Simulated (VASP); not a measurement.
## SrMn2As2: input slips in a magnetic run and what they do

Some runs on the magnet SrMn2As2 get a fault in the input on purpose. Which of them show, and how? The starting structure is a computed structure from the Materials Project. The reference starts from antiferromagnetic moments, in one pattern that fits into this cell.

Method: Kohn-Sham DFT with plane waves and PAW; PBEsol, in VASP 6.6.1.

### Step 1. The structure

Symmetry: P-3m1, No. 164, trigonal system. The conventional cell has a = 4.076 Å, b = 4.076 Å, c = 7.351 Å, α = 90.00°, β = 90.00°, γ = 120.00°. Sr has 6 As at 3.14 Å nearest. Nearest to As lie 4 Mn at 2.43 to 2.48 Å and 3 Sr at 3.14 Å. Nearest to Mn lie 4 As at 2.43 to 2.48 Å. Farther neighbours are not listed.

### Step 2. Reference run

Input file INCAR:

```
SYSTEM = SrMn2As2
PREC = Accurate
ENCUT = 400
EDIFF = 1E-06
NELM = 150
ISMEAR = 1
SIGMA = 0.1
LREAL = .FALSE.
ALGO = Normal
GGA = PS
NBANDS = 31
ISPIN = 2
MAGMOM = 0 0 0 4 -4
LMAXMIX = 4
LORBIT = 11
LWAVE = .FALSE.
LCHARG = .FALSE.
KPAR = 4
```

Input file POSCAR:

```
SrMn2As2
1.0
    4.0763099881      0.0000000000      0.0000000000
   -2.0381549941      3.5301880034      0.0000000000
    0.0000000000      0.0000000000      7.3514670000
Sr As Mn
1 2 2
Direct
    0.0000000000      0.0000000000      0.0000000000
    0.3333333333      0.6666666667      0.2820430000
    0.6666666667      0.3333333333      0.7179570000
    0.3333333333      0.6666666667      0.6123170000
    0.6666666667      0.3333333333      0.3876830000
```

Input file KPOINTS:

```
Automatic mesh
0
Gamma
8 8 4
0 0 0
```

PAW data sets: Sr_sv, As and Mn_pv (PBE family, release 64).

Command:

```sh
$ mpirun -np 4 vasp_std
```

The program printed:

```text
[banner, memory and clock lines left out]
running    4 mpi-ranks, on    1 nodes
 distrk:  each k-point on    1 cores,    4 groups
 distr:  one band on    1 cores,    1 groups

 POSCAR found type information on POSCAR SrAsMn
 POSCAR found :  3 types and       5 ions
|                                                                             |
|               ----> ADVICE to this user running VASP <----                  |
|                                                                             |
|     You enforced a specific xc type in the INCAR file but a different       |
|     [... a line on the potential file left out ...]
|     I HOPE YOU KNOW WHAT YOU ARE DOING!                                     |
|                                                                             |

 LDA part: xc-table for (Slater+PW92), standard interpolation
 POSCAR, INCAR and KPOINTS ok, starting setup
 FFT: planning ... GRIDC
 FFT: planning ... GRID_SOFT
 FFT: planning ... GRID
 WAVECAR not read
 entering main loop
       N       E                     dE             d eps       ncg     rms          rms(c)
DAV:   1     0.388404346586E+03    0.38840E+03   -0.21507E+04  4788   0.127E+03
DAV:   2    -0.998305710056E+01   -0.39839E+03   -0.38108E+03  4548   0.374E+02
DAV:   3    -0.366279886788E+02   -0.26645E+02   -0.25854E+02  5378   0.100E+02
DAV:   4    -0.376583838886E+02   -0.10304E+01   -0.10247E+01  6927   0.168E+01
DAV:   5    -0.376821705053E+02   -0.23787E-01   -0.23773E-01  5545   0.216E+00    0.294E+01
DAV:   6    -0.403497226984E+02   -0.26676E+01   -0.71275E+01  5828   0.651E+01    0.312E+01
DAV:   7    -0.339437924737E+02    0.64059E+01   -0.44399E+01  5373   0.588E+01    0.135E+01
DAV:   8    -0.341057623531E+02   -0.16197E+00   -0.37880E+00  5172   0.104E+01    0.806E+00
DAV:   9    -0.339202805668E+02    0.18548E+00   -0.11792E+00  5826   0.878E+00    0.244E+00
DAV:  10    -0.339376463561E+02   -0.17366E-01   -0.19743E-01  6209   0.233E+00    0.909E-01
DAV:  11    -0.339433559119E+02   -0.57096E-02   -0.19114E-02  5320   0.105E+00    0.359E-01
DAV:  12    -0.339447556539E+02   -0.13997E-02   -0.47284E-03  5771   0.418E-01    0.190E-01
DAV:  13    -0.339447293326E+02    0.26321E-04   -0.77541E-04  5817   0.257E-01    0.735E-02
DAV:  14    -0.339447437592E+02   -0.14427E-04   -0.45330E-04  5822   0.132E-01    0.394E-02
DAV:  15    -0.339447474759E+02   -0.37167E-05   -0.32678E-05  4862   0.352E-02    0.210E-02
DAV:  16    -0.339447465282E+02    0.94770E-06   -0.75689E-06  5498   0.243E-02
   1 F= -.33944747E+02 E0= -.33943749E+02  d E =-.299251E-02  mag=    -0.0000
```

The job ended after 47 s (4 MPI ranks of AMD EPYC 7R43, shared host; peak memory 1.1 GiB; 3.1 min of CPU time).

Lines that name or quote the potential files are left out of all logs, and their timing lines are given in words.

Parts of OUTCAR (step 2):

```text
ion  position               nearest neighbor table
   1  0.000  0.000  0.000-   2 3.14   3 3.14   3 3.14   2 3.14   3 3.14   2 3.14   4 3.70   5 3.70
                             5 3.70   4 3.70   4 3.70   5 3.70
   2  0.333  0.667  0.282-   4 2.43   5 2.48   5 2.48   5 2.48   1 3.14   1 3.14   1 3.14
   3  0.667  0.333  0.718-   5 2.43   4 2.48   4 2.48   4 2.48   1 3.14   1 3.14   1 3.14
   4  0.333  0.667  0.612-   2 2.43   3 2.48   3 2.48   3 2.48   5 2.88   5 2.88   5 2.88   1 3.70
                             1 3.70   1 3.70
   5  0.667  0.333  0.388-   3 2.43   2 2.48   2 2.48   2 2.48   4 2.88   4 2.88   4 2.88   1 3.70
                             1 3.70   1 3.70

  LATTYP: Found a hexagonal cell.
 ALAT       =     4.0763099881
 C/A-ratio  =     1.8034612239

 Subroutine GETGRP returns: Found 12 space group operations
 (whereof 12 operations were pure point group operations)

The static configuration has the point symmetry D_3d.

 Found     35 irreducible k-points:

   k-points           NKPTS =     35   k-points in BZ     NKDIM =     35   number of bands    NBANDS=     31

   dimension x,y,z NGX =    28 NGY =   28 NGZ =   48
   dimension x,y,z NGXF=    56 NGYF=   56 NGZF=   96

   ENCUT  =  400.0 eV  29.40 Ry    5.42 a.u.   6.65  6.65 11.99*2*pi/ulx,y,z

   NELECT =      46.0000    total number of electrons

 k-points in reciprocal lattice and weights: Automatic mesh
   0.00000000  0.00000000  0.00000000       0.004
   0.12500000  0.00000000  0.00000000       0.023
   0.25000000  0.00000000  0.00000000       0.023
   0.37500000  0.00000000  0.00000000       0.023
   0.50000000  0.00000000  0.00000000       0.012
   0.12500000  0.12500000  0.00000000       0.023
   0.25000000  0.12500000  0.00000000       0.047
   0.37500000  0.12500000  0.00000000       0.047
   0.25000000  0.25000000  0.00000000       0.023
[...]
0.25000000  0.25000000  0.50000000       0.023
   0.37500000  0.25000000  0.50000000       0.023

 average (electrostatic) potential at core
       1 -35.9981       2 -48.9848       3 -48.9848       4 -69.5797       5 -69.5797

 E-fermi :   5.0841

 spin component 1
 k-point     1 :       0.0000    0.0000    0.0000
  band No.  band energies     occupation
    ...
     17       2.0113      1.00000
     18       2.0113      1.00000
     19       3.2143      1.00000
     20       3.2143      1.00000
     21       4.4270      1.00000
     22       5.3395     -0.00091
     23       5.3395     -0.00091
     24       6.1895     -0.00000
     25       6.1895     -0.00000
     26       6.2452     -0.00000
    ...

 k-point     2 :       0.1250    0.0000    0.0000
  band No.  band energies     occupation
    ...
     18       2.0243      1.00000
     19       3.0209      1.00000
     20       3.1993      1.00000
     21       4.3722      1.00000
     22       4.8274      1.00085
     23       5.1270      0.17142
     24       5.5917     -0.00000
     25       6.1718     -0.00000
     26       6.5788     -0.00000
     27       6.9425     -0.00000
    ...

 k-point     3 :       0.2500    0.0000    0.0000
  band No.  band energies     occupation
    ...
     19       2.7469      1.00000
     20       3.1656      1.00000
     21       3.8295      1.00000
     22       4.2653      1.00000
     23       4.6176      1.00000
     24       5.1441      0.07983
     25       6.1458     -0.00000
     26       6.2598     -0.00000
     27       6.8402     -0.00000
     28       7.1632      0.00000
    ...

 k-point     4 :       0.3750    0.0000    0.0000
  band No.  band energies     occupation
    ...
     20       3.1354      1.00000
     21       3.2318      1.00000
     22       3.8959      1.00000
     23       4.1113      1.00000
     24       4.9433      1.03147
     25       5.9702     -0.00000
     26       6.0668     -0.00000
     27       6.1793     -0.00000
     28       6.9094     -0.00000
     29       7.9315      0.00000
    ...

 k-point     5 :       0.5000    0.0000    0.0000
  band No.  band energies     occupation
    ...
     20       2.9534      1.00000
     21       3.1246      1.00000
     22       3.6674      1.00000
     23       3.8864      1.00000
     24       4.9223      1.02223
     25       5.8196     -0.00000
     26       5.9719     -0.00000
     27       6.0101     -0.00000
     28       6.8416     -0.00000
     29       7.9331      0.00000
    ...

 k-point     6 :       0.1250    0.1250    0.0000
  band No.  band energies     occupation
    ...
     19       2.8305      1.00000
     20       3.1189      1.00000
     21       4.1633      1.00000
     22       4.2074      1.00000
     23       4.7192      1.00000
     24       5.3040     -0.00399
     25       6.1158     -0.00000
     26       6.4318     -0.00000
     27       6.8814     -0.00000
     28       7.1543      0.00000
    ...

  Total        0.5977992      0.5977992     -2.1973496     -0.0000000      0.0000000      0.0000000
  in kB        9.0537152      9.0537152    -33.2790318     -0.0000000      0.0000000      0.0000000
  external PRESSURE =      -5.0572005 kB  Pullay stress =       0.0000000 kB

  energy-cutoff  :      400.00
  volume of cell :      105.79
      direct lattice vectors                 reciprocal lattice vectors
     4.076309988  0.000000000  0.000000000     0.245319910  0.141635516  0.000000000
    -2.038154994  3.530188003  0.000000000     0.000000000  0.283271032  0.000000000
     0.000000000  0.000000000  7.351467000     0.000000000  0.000000000  0.136027272

 POSITION                                       TOTAL-FORCE (eV/Angst)
 -----------------------------------------------------------------------------------
      0.00000      0.00000      0.00000         0.000000      0.000000      0.000000
     -0.00000      2.35346      2.07343         0.000000      0.000000      0.001372
      2.03815      1.17673      5.27804         0.000000     -0.000000     -0.001372
     -0.00000      2.35346      4.50143        -0.000000     -0.000000     -0.332911
      2.03815      1.17673      2.85004        -0.000000      0.000000      0.332911
 -----------------------------------------------------------------------------------
    total drift:                               -0.000000      0.000000      0.000000

  FREE ENERGIE OF THE ION-ELECTRON SYSTEM (eV)
  ---------------------------------------------------
  free  energy   TOTEN  =       -33.9447465282 eV

  energy  without entropy=      -33.9417540194  energy(sigma->0) =      -33.94374903

 total charge
# of ion       s       p       d       tot
------------------------------------------
    1        2.014   5.744   0.247   8.005
    2        1.203   1.640   0.041   2.884
    3        1.203   1.640   0.041   2.884
    4        0.296   6.264   5.032  11.592
    5        0.296   6.264   5.032  11.592
--------------------------------------------------
tot          5.012  21.552  10.393  36.958

 magnetization (x)
# of ion       s       p       d       tot
------------------------------------------
    1        0.000   0.000   0.000   0.000
    2        0.000   0.028  -0.010   0.019
    3       -0.000  -0.028   0.010  -0.019
    4        0.040   0.053   3.323   3.416
    5       -0.040  -0.053  -3.323  -3.416
--------------------------------------------------
tot          0.000   0.000   0.000   0.000

[... 1 further part left out ...]
```

The run shows no gap at this level; if that holds and bands cross the Fermi level widely, this k-mesh is coarse for it. The PAW data sets were made with PBE, which is usual practice but a small mismatch for other functionals.

Reference: the moments inside the Mn spheres have a mean size of 3.42 μB, and the cell carries 0.00 μB, with no gap.

### Step 3. Run with starting moments of zero

A slip made on purpose: starting moments of zero. Against step 2 the input has MAGMOM = 0 0 0 0 0 (also changed: NELM).

INCAR: that of step 2 with these lines changed.

```diff
@@ -4,3 +4,3 @@
 EDIFF = 1E-06
-NELM = 150
+NELM = 60
 ISMEAR = 1
@@ -12,3 +12,3 @@
 ISPIN = 2
-MAGMOM = 0 0 0 4 -4
+MAGMOM = 0 0 0 0 0
 LMAXMIX = 4
```

POSCAR is that of step 2.

KPOINTS is that of step 2.

Command:

```sh
$ mpirun -np 4 vasp_std
```

The program printed:

```text
[banner, memory and clock lines left out]
running    4 mpi-ranks, on    1 nodes
[...]
[... a notice as in an earlier step ...]

 LDA part: xc-table for (Slater+PW92), standard interpolation
 POSCAR, INCAR and KPOINTS ok, starting setup
[...]
entering main loop
       N       E                     dE             d eps       ncg     rms          rms(c)
DAV:   1     0.386174337348E+03    0.38617E+03   -0.21522E+04  4804   0.127E+03
DAV:   2    -0.940965382408E+01   -0.39558E+03   -0.37808E+03  4543   0.372E+02
DAV:   3    -0.362547397391E+02   -0.26845E+02   -0.25671E+02  5305   0.987E+01
DAV:   4    -0.373615989040E+02   -0.11069E+01   -0.10989E+01  6927   0.171E+01
[...]
DAV:  16    -0.323525172366E+02    0.27628E-04   -0.64039E-05  5170   0.459E-02    0.571E-02
DAV:  17    -0.323525088994E+02    0.83372E-05   -0.21847E-05  4623   0.174E-02    0.322E-02
DAV:  18    -0.323525081421E+02    0.75736E-06   -0.40271E-06  4601   0.916E-03
   1 F= -.32352508E+02 E0= -.32351272E+02  d E =-.370856E-02  mag=     0.0001
```

Run time: 53 s. Hardware: 4 MPI ranks; peak memory 1.1 GiB.

OUTCAR, selected parts (step 3):

```text
  Total       -7.2439512     -7.2439512     -8.3610392      0.0000000     -0.0000000      0.0000000
  in kB     -109.7102112   -109.7102112   -126.6285963      0.0000000     -0.0000000      0.0000000
  external PRESSURE =    -115.3496729 kB  Pullay stress =       0.0000000 kB

 POSITION                                       TOTAL-FORCE (eV/Angst)
 -----------------------------------------------------------------------------------
      0.00000      0.00000      0.00000        -0.000000      0.000000     -0.000000
     -0.00000      2.35346      2.07343        -0.000000      0.000000      1.446837
      2.03815      1.17673      5.27804        -0.000000      0.000000     -1.446837
     -0.00000      2.35346      4.50143         0.000000     -0.000000     -0.890863
      2.03815      1.17673      2.85004        -0.000000      0.000000      0.890863
 -----------------------------------------------------------------------------------
    total drift:                               -0.000000      0.000000      0.000000

  FREE ENERGIE OF THE ION-ELECTRON SYSTEM (eV)
  ---------------------------------------------------
  free  energy   TOTEN  =       -32.3525081421 eV

  energy  without entropy=      -32.3487995785  energy(sigma->0) =      -32.35127195

 magnetization (x)
# of ion       s       p       d       tot
------------------------------------------
    1        0.000   0.000   0.000   0.000
    2       -0.000   0.000  -0.000   0.000
    3       -0.000   0.000  -0.000   0.000
    4       -0.000  -0.000  -0.000  -0.000
    5       -0.000  -0.000  -0.000  -0.000
--------------------------------------------------
tot         -0.000   0.000  -0.000  -0.000

[... 2 parts as in an earlier step ...]

[... 1 further part left out ...]
[key lines of the parts left out:]
E-fermi :   4.6138
```

Starting moments of zero: the moments inside the Mn spheres have a mean size of 0.00 μB, and the cell carries 0.00 μB, with no gap.

### Step 4. Run with spin polarisation switched off

A slip made on purpose: spin polarisation switched off. Against step 2 the input has no ISPIN and no MAGMOM (also changed: NELM, NBANDS and LMAXMIX).

INCAR: that of step 3 with these lines changed.

```diff
@@ -10,6 +10,3 @@
 GGA = PS
-NBANDS = 31
-ISPIN = 2
-MAGMOM = 0 0 0 0 0
-LMAXMIX = 4
+NBANDS = 29
 LORBIT = 11
```

POSCAR is that of step 3.

KPOINTS is that of step 3.

Command:

```sh
$ mpirun -np 4 vasp_std
```

The program printed:

```text
[... set-up lines as in an earlier step ...]
 entering main loop
       N       E                     dE             d eps       ncg     rms          rms(c)
DAV:   1     0.384067126793E+03    0.38407E+03   -0.21655E+04  2342   0.135E+03
DAV:   2    -0.587726848966E+01   -0.38994E+03   -0.37601E+03  2146   0.388E+02
DAV:   3    -0.360731958095E+02   -0.30196E+02   -0.28746E+02  2555   0.105E+02
DAV:   4    -0.373532094533E+02   -0.12800E+01   -0.12686E+01  3206   0.184E+01
[...]
DAV:  15    -0.323525095176E+02    0.20703E-04   -0.57286E-05  2105   0.368E-02    0.296E-02
DAV:  16    -0.323525084969E+02    0.10206E-05   -0.12088E-05  1971   0.152E-02    0.718E-03
DAV:  17    -0.323525080827E+02    0.41422E-06   -0.15040E-06  1448   0.750E-03
   1 F= -.32352508E+02 E0= -.32351272E+02  d E =-.370761E-02
```

Elapsed: 25 s, on 4 MPI ranks; peak memory 0.82 GiB; 96 s of CPU time.

From OUTCAR (step 4):

```text
  Total       -7.2668072     -7.2668072     -8.3838859      0.0000000      0.0000000      0.0000000
  in kB     -110.0563667   -110.0563667   -126.9746113      0.0000000      0.0000000      0.0000000
  external PRESSURE =    -115.6957816 kB  Pullay stress =       0.0000000 kB

 POSITION                                       TOTAL-FORCE (eV/Angst)
 -----------------------------------------------------------------------------------
      0.00000      0.00000      0.00000        -0.000000      0.000000      0.000000
     -0.00000      2.35346      2.07343        -0.000000     -0.000000      1.446673
      2.03815      1.17673      5.27804        -0.000000      0.000000     -1.446673
     -0.00000      2.35346      4.50143        -0.000000      0.000000     -0.891292
      2.03815      1.17673      2.85004         0.000000     -0.000000      0.891292
 -----------------------------------------------------------------------------------
    total drift:                               -0.000000      0.000000      0.000000

  FREE ENERGIE OF THE ION-ELECTRON SYSTEM (eV)
  ---------------------------------------------------
  free  energy   TOTEN  =       -32.3525080827 eV

  energy  without entropy=      -32.3488004776  energy(sigma->0) =      -32.35127221

[... 1 part as in an earlier step ...]

[... 2 further parts left out ...]
[key lines of the parts left out:]
E-fermi :   4.6139
```

Without spin polarisation there are no moments by construction; the energy lies +318.5 meV an atom from the reference.

### Step 5. Run with a smearing far too wide

A slip made on purpose: a smearing far too wide. Against step 2 the input has ISMEAR = -1 and SIGMA = 0.8 (also changed: NELM).

Input file INCAR:

```
SYSTEM = SrMn2As2
PREC = Accurate
ENCUT = 400
EDIFF = 1E-06
NELM = 60
ISMEAR = -1
SIGMA = 0.8
LREAL = .FALSE.
ALGO = Normal
GGA = PS
NBANDS = 31
ISPIN = 2
MAGMOM = 0 0 0 4 -4
LMAXMIX = 4
LORBIT = 11
LWAVE = .FALSE.
LCHARG = .FALSE.
KPAR = 4
```

POSCAR is that of step 4.

KPOINTS is that of step 4.

Command:

```sh
$ mpirun -np 4 vasp_std
```

The program printed:

```text
[... set-up lines as in an earlier step ...]
 entering main loop
       N       E                     dE             d eps       ncg     rms          rms(c)
DAV:   1     0.385587101459E+03    0.38559E+03   -0.21507E+04  4788   0.127E+03
DAV:   2    -0.132647032394E+02   -0.39885E+03   -0.38339E+03  4548   0.375E+02
DAV:   3    -0.404341191852E+02   -0.27169E+02   -0.26370E+02  5378   0.100E+02
DAV:   4    -0.415492554353E+02   -0.11151E+01   -0.11019E+01  6927   0.170E+01
[...]
DAV:  21    -0.384725022737E+02   -0.24091E-05   -0.37930E-05  5316   0.537E-02    0.487E-03
DAV:  22    -0.384725041734E+02   -0.18996E-05   -0.30940E-05  5198   0.387E-02    0.179E-03
DAV:  23    -0.384725047461E+02   -0.57279E-06   -0.59175E-06  2646   0.112E-02
   1 F= -.38472505E+02 E0= -.33343534E+02  d E =-.102579E+02  mag=    -0.0000
```

It took 73 s on 4 MPI ranks; peak memory 1.1 GiB.

From OUTCAR (step 5):

```text
  Total       -2.2761671     -2.2761671     -2.2126441      0.0000000      0.0000000      0.0000000
  in kB      -34.4727297    -34.4727297    -33.5106688      0.0000000      0.0000000      0.0000000
  external PRESSURE =     -34.1520427 kB  Pullay stress =       0.0000000 kB

 POSITION                                       TOTAL-FORCE (eV/Angst)
 -----------------------------------------------------------------------------------
      0.00000      0.00000      0.00000         0.000000      0.000000     -0.000000
     -0.00000      2.35346      2.07343        -0.000000     -0.000000      0.452215
      2.03815      1.17673      5.27804         0.000000      0.000000     -0.452215
     -0.00000      2.35346      4.50143        -0.000000     -0.000000     -0.094609
      2.03815      1.17673      2.85004         0.000000      0.000000      0.094609
 -----------------------------------------------------------------------------------
    total drift:                               -0.000000      0.000000      0.000000

  FREE ENERGIE OF THE ION-ELECTRON SYSTEM (eV)
  ---------------------------------------------------
  free  energy   TOTEN  =       -38.4725047461 eV

  energy  without entropy=      -28.2145639541  energy(sigma->0) =      -33.34353435

 magnetization (x)
# of ion       s       p       d       tot
------------------------------------------
    1        0.000   0.000   0.000   0.000
    2       -0.000   0.000  -0.000  -0.000
    3        0.000  -0.000   0.000   0.000
    4        0.000   0.000   0.000   0.000
    5       -0.000  -0.000  -0.000  -0.000
--------------------------------------------------
tot          0.000   0.000   0.000   0.000

[... 2 parts as in an earlier step ...]

[... 1 further part left out ...]
[key lines of the parts left out:]
E-fermi :   4.7407
```

A smearing far too wide: the moments inside the Mn spheres have a mean size of 0.00 μB, and the cell carries 0.00 μB, with no gap.

(Part 1 of 2 ends here.)

[Lines on the potential files, build, host, timing and source positions are cut from VASP's logs without a mark.]

[Logs are printed without paths, hosts, clocks, repeated set-up lines and the standing remarks that a program may print on its own settings, such as how far it seeks lower states.]

[Hosts, paths, dates, database ids (printed as entryN), source tags and the programs' standing remarks are cut or masked in the printed files.]
